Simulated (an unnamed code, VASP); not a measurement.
# Cross-check of I2O5 (P2_1/c) between VASP and the unnamed code

One calculation is typed for both programs; each brings its own data sets. How far apart do they land? Of the first pair: The structure shown is the start of the unnamed-code relaxation below; VASP solves that cell, so the two are compared at the walk's first step.

Main program and level: unnamed code; plane waves, with VASP 6.6.1 beside it; PBEsol.

## Step 1: Starting point

The structure is monoclinic, space group P2_1/c (No. 14). The conventional cell has a = 10.956 Å, b = 5.029 Å, c = 8.169 Å, α = 90.00°, β = 107.31°, γ = 90.00°. I has 4 O at 1.78 to 2.19 Å nearest. I has 3 O at 1.78 to 1.91 Å nearest. O has 2 I at 1.91 to 1.97 Å nearest. O has 1 I at 1.78 Å nearest. O has 1 I at 1.82 Å nearest. O has 1 I at 1.78 Å nearest. Farther neighbours and most contacts between anions are not listed.

## Step 2: unnamed code: relaxation, PBEsol

The unnamed code runs on its PAW soft_1 files.

The two programs are compared at the cell with which this relaxation starts, whose forces are those of its first step.

Input file input.yaml:

```yaml
crystal:
  lattice:
    - [10.9561234, 0.0, 0.0]
    - [0.0, 5.0292533, 0.0]
    - [-2.4307222, 0.0, 7.7985119]
  atoms:
    - { symbol: I, position: [0.37388327, 0.82624394, 0.65731643] }
    - { symbol: I, position: [0.62611673, 0.32624394, 0.84268357] }
    - { symbol: I, position: [0.62611673, 0.17375606, 0.34268357] }
    - { symbol: I, position: [0.37388327, 0.67375606, 0.15731643] }
    - { symbol: I, position: [0.12595087, 0.37687487, 0.71582758] }
    - { symbol: I, position: [0.87404913, 0.87687487, 0.78417242] }
    - { symbol: I, position: [0.87404913, 0.62312513, 0.28417242] }
    - { symbol: I, position: [0.12595087, 0.12312513, 0.21582758] }
    - { symbol: O, position: [0.24980375, 0.53324475, 0.62291732] }
    - { symbol: O, position: [0.75019625, 0.03324475, 0.87708268] }
    - { symbol: O, position: [0.75019625, 0.46675525, 0.37708268] }
    - { symbol: O, position: [0.24980375, 0.96675525, 0.12291732] }
    - { symbol: O, position: [0.30957244, 0.01106, 0.79768543] }
    - { symbol: O, position: [0.69042756, 0.51106, 0.70231457] }
    - { symbol: O, position: [0.69042756, 0.98894, 0.20231457] }
    - { symbol: O, position: [0.30957244, 0.48894, 0.29768543] }
    - { symbol: O, position: [0.01366035, 0.84718534, 0.1550926] }
    - { symbol: O, position: [0.98633965, 0.34718534, 0.3449074] }
    - { symbol: O, position: [0.98633965, 0.15281466, 0.8449074] }
    - { symbol: O, position: [0.01366035, 0.65281466, 0.6550926] }
    - { symbol: O, position: [0.19551873, 0.03809453, 0.43601244] }
    - { symbol: O, position: [0.80448127, 0.53809453, 0.06398756] }
    - { symbol: O, position: [0.80448127, 0.96190547, 0.56398756] }
    - { symbol: O, position: [0.19551873, 0.46190547, 0.93601244] }
    - { symbol: O, position: [0.49100841, 0.85095344, 0.33545666] }
    - { symbol: O, position: [0.50899159, 0.35095344, 0.16454334] }
    - { symbol: O, position: [0.50899159, 0.14904656, 0.66454334] }
    - { symbol: O, position: [0.49100841, 0.64904656, 0.83545666] }
basis:
  ecutwfc: 420
  xc_grid: 2
hamiltonian:
  xc: pbesol
  pseudopotentials: { kind: paw, paw: { folder: soft_1 }, xc_functional: pbe }
kpoints:
  mp_grid: { grid: [3, 5, 4] }
scf:
  occupations: { method: fermi_dirac, width: 0.01 }
  max_iter: 150
output:
  forces: true
  stress: true
relax:
  f_tol: 0.01
  max_steps: 60
  cell: {}
checkpoint:
  write: "../pbesol.run"
  compress: false
  write_wavefunctions: false
  write_every: 100000
```

Run with:

```sh
> dft run input.yaml --threads 4 --pin off --max-ram 6594MiB --backend cpu --events-out ev --progress --plain --runs-dir out
```

Numbers of over 12 decimals in the logs are rounded to 6 here.

The log of the run:

```text
Engine: dft, aarch64-unknown-linux-gnu
Pseudopotentials: kind: paw
Pseudopotential: I, paw, valence charge 17, recommended cutoff 420 eV (normal), soft_1/I.paw
Pseudopotential: O, paw, valence charge 6, recommended cutoff 420 eV (normal), soft_1/O.paw
Functional definition: PBEsol
  exchange = pbesol_x
  correlation = pbesol_c
Crystal: 28 atoms, lattice volume = 429.707 Å³
Basis set: ecut = 420 eV, 8391 PW (Γ), exchange–correlation on 150×72×120 points (8 copies of the dense FFT grid, shifted against one another)
Bands: 156, of which v1, the nominal top of the filled ones, is band 128 counted from 1 (127 counted from 0)
Symmetry: 4 space group operations
Space group: P21/c (ITA 14), of the structure as read, at distance tolerance 7.5e-5 Å
k-points: 21 of 60
Non-local potential: I, projectors of the file, l = 0: 2, l = 1: 2, l = 2: 2, l = 3: 1
Non-local potential: O, projectors of the file, l = 0: 2, l = 1: 2, l = 2: 1
PAW form: soft (Blöchl's): semilocal exchange-correlation on the pseudo side does not see the compensation charge
PAW frozen core: I, regenerated for the run's functional, and the local potential with it (the file was generated under x = pbe(κ = 0.804, μ = 0.219515), c = pbe(β = 0.066725))
PAW frozen core: O, regenerated for the run's functional, and the local potential with it (the file was generated under x = pbe(κ = 0.804, μ = 0.219515), c = pbe(β = 0.066725))
PAW one-centre angular grid: I, 590 points (default); XC on 64 Gauss nodes
PAW one-centre angular grid: O, 110 points (default); XC on 64 Gauss nodes
Initial density: superposition of atomic densities (chi_scale 0.1, normalization cell, long waves kept (reshape's long-wave potential 0.03 eV rms))
Initial wavefunctions: pseudopotential atomic-orbital guess
Functional: x = pbesol(κ = 0.804, μ = 0.123457), c = pbesol(β = 0.046)
SCF iter   1: F=—  HF=-70647.288797 eV  |F-HF|=—  |Δ(HF+E_count)|=         —  Δρ=1.08e-1  dr2=5.26e1  ethr=3.10e-3  ⟨swp⟩=6.0  Hψ=13360  notcnv=0  defer=214
preconditioner: auto → Resta (q_TF=auto, 2.503 Å⁻¹)  ε∞=4.0  [insulator: Δε(μ)=3.904 eV  Ē_g=13.727 eV  σ=0.010 eV  W_gap=1.00  n_scr=104 (ndim 8)  ℏωp=23.8 eV  f_vac=0.097  D(μ)=0.00/eV (n_scr^D=0)  ε∞_Penn≈4.0]
SCF iter   2: F=—  HF=-70634.859172 eV  |F-HF|=—  |Δ(HF+E_count)|=    1.24e1  Δρ=4.37e-2  dr2=3.41e0  ethr=3.10e-3  ⟨swp⟩=3.6  Hψ=5950  notcnv=0  defer=436
SCF iter   3: F=—  HF=-70634.130188 eV  |F-HF|=—  |Δ(HF+E_count)|=   7.29e-1  Δρ=1.99e-2  dr2=1.09e0  ethr=1.33e-3  ⟨swp⟩=3.1  Hψ=5544  notcnv=0  defer=430
SCF iter   4: F=—  HF=-70633.931323 eV  |F-HF|=—  |Δ(HF+E_count)|=   1.99e-1  Δρ=7.34e-3  dr2=1.95e-1  ethr=4.25e-4  ⟨swp⟩=3.0  Hψ=4439  notcnv=0  defer=430
SCF iter   5: F=—  HF=-70633.902365 eV  |F-HF|=—  |Δ(HF+E_count)|=   2.90e-2  Δρ=1.75e-3  dr2=9.92e-3  ethr=7.62e-5  ⟨swp⟩=3.0  Hψ=4795  notcnv=0  defer=430
SCF iter   6: F=—  HF=-70633.908716 eV  |F-HF|=—  |Δ(HF+E_count)|=   6.35e-3  Δρ=5.78e-4  dr2=1.38e-3  ethr=3.88e-6  ⟨swp⟩=2.9  Hψ=4530  notcnv=0  defer=430
SCF iter   7: F=—  HF=-70633.909689 eV  |F-HF|=—  |Δ(HF+E_count)|=   9.73e-4  Δρ=5.49e-4  dr2=1.29e-3  ethr=5.39e-7  ⟨swp⟩=2.0  Hψ=4853  notcnv=0  defer=430
SCF iter   8: F=—  HF=-70633.909565 eV  |F-HF|=—  |Δ(HF+E_count)|=   1.24e-4  Δρ=7.35e-5  dr2=2.61e-5  ethr=5.03e-7  ⟨swp⟩=2.0  Hψ=4376  notcnv=0  defer=430
SCF iter   9: F=—  HF=-70633.910068 eV  |F-HF|=—  |Δ(HF+E_count)|=   5.03e-4  Δρ=3.89e-5  dr2=6.78e-6  ethr=1.02e-8  ⟨swp⟩=2.0  Hψ=4694  notcnv=0  defer=430
SCF iter  10: F=—  HF=-70633.910071 eV  |F-HF|=—  |Δ(HF+E_count)|=   3.06e-6  Δρ=3.49e-5  dr2=4.58e-6  ethr=2.65e-9  ⟨swp⟩=2.0  Hψ=4694  notcnv=0  defer=430
SCF iter  11: F=—  HF=-70633.910071 eV  |F-HF|=—  |Δ(HF+E_count)|=   6.98e-8  Δρ=1.23e-5  dr2=6.20e-7  ethr=1.79e-9  ⟨swp⟩=2.0  Hψ=3933  notcnv=0  defer=430
SCF iter  12: F=-70633.910071 eV  HF=-70633.910071 eV  |F-HF|=1.54e-8  |Δ(HF+E_count)|=   1.55e-7  Δρ=3.52e-6  dr2=5.60e-8  ethr=3.91e-11  ⟨swp⟩=4.9  Hψ=10734  notcnv=0
SCF 1 converged in 12 iterations: F = -70633.910071 eV  dr2 = 5.60e-8
  greatest PAW one-centre occupation: 1.000 electrons in one spin orbital (limit 2), on the I atom at site 2 (counted from 0), in its partial waves of l = 2
relax step   1: F+E_penalty+E_count = -70633.91007093 eV  Δ(F+E_penalty+E_count) = +0.000e0 eV  max|allowed force component| = 5.412e-1 eV/Å  Δτ_max = 0.0000 Å  P = +1.963 GPa  Ω = 429.707 Å³  (12 SCF iters, dr2 threshold 1.00e-7 eV, accepted)
[...]
relax step  14: F+E_penalty+E_count = -70634.03520842 eV  Δ(F+E_penalty+E_count) = +5.253e-5 eV  max|allowed force component| = 4.896e-3 eV/Å  Δτ_max = 0.0017 Å  P = +0.002 GPa  Ω = 422.551 Å³  energy of the carried Pulay correction = +3.055e-3 eV  (7 SCF iters, dr2 threshold 8.40e-9 eV, accepted)
[...]
relax step  15: F+E_penalty+E_count = -70634.03242715 eV  Δ(F+E_penalty+E_count) = +2.781e-3 eV  max|allowed force component| = 4.889e-3 eV/Å  Δτ_max = 0.0000 Å  P = -0.004 GPa  Ω = 422.551 Å³  stress off target by 2.39e-2 GPa  SCF on the basis re-selected at this cell (its energy is not comparable with the rows above)  (6 SCF iters)
basis re-selected at this cell: Δ(F+E_penalty+E_count) = +2.781e-3 eV, ΔP = -0.006 GPa vs the last step (what re-selecting the basis moved, of the pressure what is left beyond the Pulay correction that the steps carried, after the strain that the cell walked since its last selection, with what the two solves' SCF thresholds leave and, on support functions, any second-order correction that the steps lacked; it is no measure of the basis error at this ecutwfc). The dense FFT grid was sized anew with the basis: this SCF ran on 75×36×54 points, the steps before it on 75×36×60, so part of this shift can come from that change (see relax.cell in the input reference). [rest of the remark cut]
SCF converged after 6 iterations
Free energy (F): -70634.032427 eV
Harris-Foulkes:  -70634.032427 eV  (|F-HF|=1.46e-11)
Internal energy: -70634.032427 eV  (E = F + TS)
E sigma→0 (E₀):  -70634.032427 eV
Fermi energy:    7.638459 eV
--- Per-component energies (eV) ---
  E_band       = -3370.526825
  E_kinetic    = 4653.051718
  E_local      = -24565.157355  (includes V_loc(G=0)·N_el)
  E_nonlocal   = 1917.365705
  E_hartree    = 10339.071298
  E_xc         = -2284.109129
  E_vxc        = -2716.248389  (∫ρ·V_xc dr)
  E_paw        = -40681.075171  (= ΣΔE_a)
  E_vpaw       = -3337.676744  (= ΣTr[D̂ρ^β])
  E_aug_tail   = -0.004591  (compensation charges beyond the density's cutoff)
  E_ewald      = -20017.177748
  E_core_change = 4.002845  (= ΣΔE_core)
  E_smearing   = -0.000000  (= −TS)
  E_closure    = 0.000000  (closes the sum)
  Σ components = -70634.032427   (vs F -70634.032427, Δ=0.00e0)
--- Forces (eV/Å), atoms counted from 1 ---
  atom   1  I     -0.00488897    -0.00052162    -0.00010398
  atom   2  I      0.00488897    -0.00052162     0.00010398
  atom   3  I      0.00488897     0.00052162     0.00010398
  atom   4  I     -0.00488897     0.00052162    -0.00010398
  atom   5  I     -0.00030280     0.00221198    -0.00155368
  atom   6  I      0.00030280     0.00221198     0.00155368
  atom   7  I      0.00030280    -0.00221198     0.00155368
  atom   8  I     -0.00030280    -0.00221198    -0.00155368
  atom   9  O      0.00144040    -0.00144597     0.00005084
  atom  10  O     -0.00144040    -0.00144597    -0.00005084
  atom  11  O     -0.00144040     0.00144597    -0.00005084
  atom  12  O      0.00144040     0.00144597     0.00005084
  atom  13  O      0.00154232    -0.00186141    -0.00072338
  atom  14  O     -0.00154232    -0.00186141     0.00072338
  atom  15  O     -0.00154232     0.00186141     0.00072338
  atom  16  O      0.00154232     0.00186141    -0.00072338
  atom  17  O     -0.00073179    -0.00064406     0.00050408
  atom  18  O      0.00073179    -0.00064406    -0.00050408
  atom  19  O      0.00073179     0.00064406    -0.00050408
  atom  20  O     -0.00073179     0.00064406     0.00050408
  atom  21  O      0.00008802    -0.00053747    -0.00034063
  atom  22  O     -0.00008802    -0.00053747     0.00034063
  atom  23  O     -0.00008802     0.00053747     0.00034063
  atom  24  O      0.00008802     0.00053747    -0.00034063
  atom  25  O     -0.00099260    -0.00209797     0.00084036
  atom  26  O      0.00099260    -0.00209797    -0.00084036
  atom  27  O      0.00099260     0.00209797    -0.00084036
  atom  28  O     -0.00099260     0.00209797     0.00084036
  max |Σ_I F_I| component: 8.67e-19 eV/Å
--- Stress (GPa, compression-positive) ---
        0.000070      -0.000000      -0.001063
       -0.000000       0.010796       0.000000
       -0.001063       0.000000      -0.023846
  P = ⅓ Tr σ = -0.0043 GPa (-0.043 kbar)
--- Relaxed structure (13 steps of the walk, 11 accepted, 2 SCFs on fresh bases) ---
  F+E_penalty+E_count = -70634.03242715 eV   max|allowed force component| = 4.889e-3 eV/Å   (the final SCF, on the basis selected at the relaxed cell)
  cell:  # Å, volume = 422.5508 Å³
    - [10.866421, 0, -0.025332]
    - [0, 5.060868, 0]
    - [-2.428852, 0, 7.689310]
  atoms:
    - { symbol: I, position: [0.373676, 0.836398, 0.654323] }
    - { symbol: I, position: [0.626324, 0.336398, 0.845677] }
    - { symbol: I, position: [0.626324, 0.163602, 0.345677] }
    - { symbol: I, position: [0.373676, 0.663602, 0.154323] }
    - { symbol: I, position: [0.125853, 0.374103, 0.713016] }
    - { symbol: I, position: [0.874147, 0.874103, 0.786984] }
    - { symbol: I, position: [0.874147, 0.625897, 0.286984] }
    - { symbol: I, position: [0.125853, 0.125897, 0.213016] }
    - { symbol: O, position: [0.249909, 0.535921, 0.619065] }
    - { symbol: O, position: [0.750091, 0.035921, 0.880935] }
    - { symbol: O, position: [0.750091, 0.464079, 0.380935] }
    - { symbol: O, position: [0.249909, 0.964079, 0.119065] }
    - { symbol: O, position: [0.307636, 0.015932, 0.798952] }
    - { symbol: O, position: [0.692364, 0.515932, 0.701048] }
    - { symbol: O, position: [0.692364, 0.984068, 0.201048] }
    - { symbol: O, position: [0.307636, 0.484068, 0.298952] }
    - { symbol: O, position: [0.0094805, 0.850416, 0.153260] }
    - { symbol: O, position: [0.990520, 0.350416, 0.346740] }
    - { symbol: O, position: [0.990520, 0.149584, 0.846740] }
    - { symbol: O, position: [0.0094805, 0.649584, 0.653260] }
    - { symbol: O, position: [0.196215, 0.040743, 0.439788] }
    - { symbol: O, position: [0.803785, 0.540743, 0.060212] }
    - { symbol: O, position: [0.803785, 0.959257, 0.560212] }
    - { symbol: O, position: [0.196215, 0.459257, 0.939788] }
    - { symbol: O, position: [0.493313, 0.842052, 0.339684] }
    - { symbol: O, position: [0.506687, 0.342052, 0.160316] }
    - { symbol: O, position: [0.506687, 0.157948, 0.660316] }
    - { symbol: O, position: [0.493313, 0.657948, 0.839684] }
```

Elapsed: 5.5 min, on 4 threads of Arm Neoverse V2, shared host; peak memory 2.1 GiB.

In the SCF lines HF is the Harris–Foulkes energy and dr2 the Hartree energy of the density residual, in eV; the loop may stop once dr2 is under the threshold and the program's other checks hold. Hψ counts applications of the Hamiltonian.

(Part 1 of 3 ends here.)

[Lines on the potential files, build, host, timing and source positions are cut from VASP's logs without a mark.]

[Logs are printed without paths, hosts, clocks, repeated set-up lines and the standing remarks that a program may print on its own settings, such as how far it seeks lower states.]

[Hosts, paths, dates, database ids (printed as entryN), source tags and the programs' standing remarks are cut or masked in the printed files.]

[VASP runs that did not converge can be left out without a line of their own.]
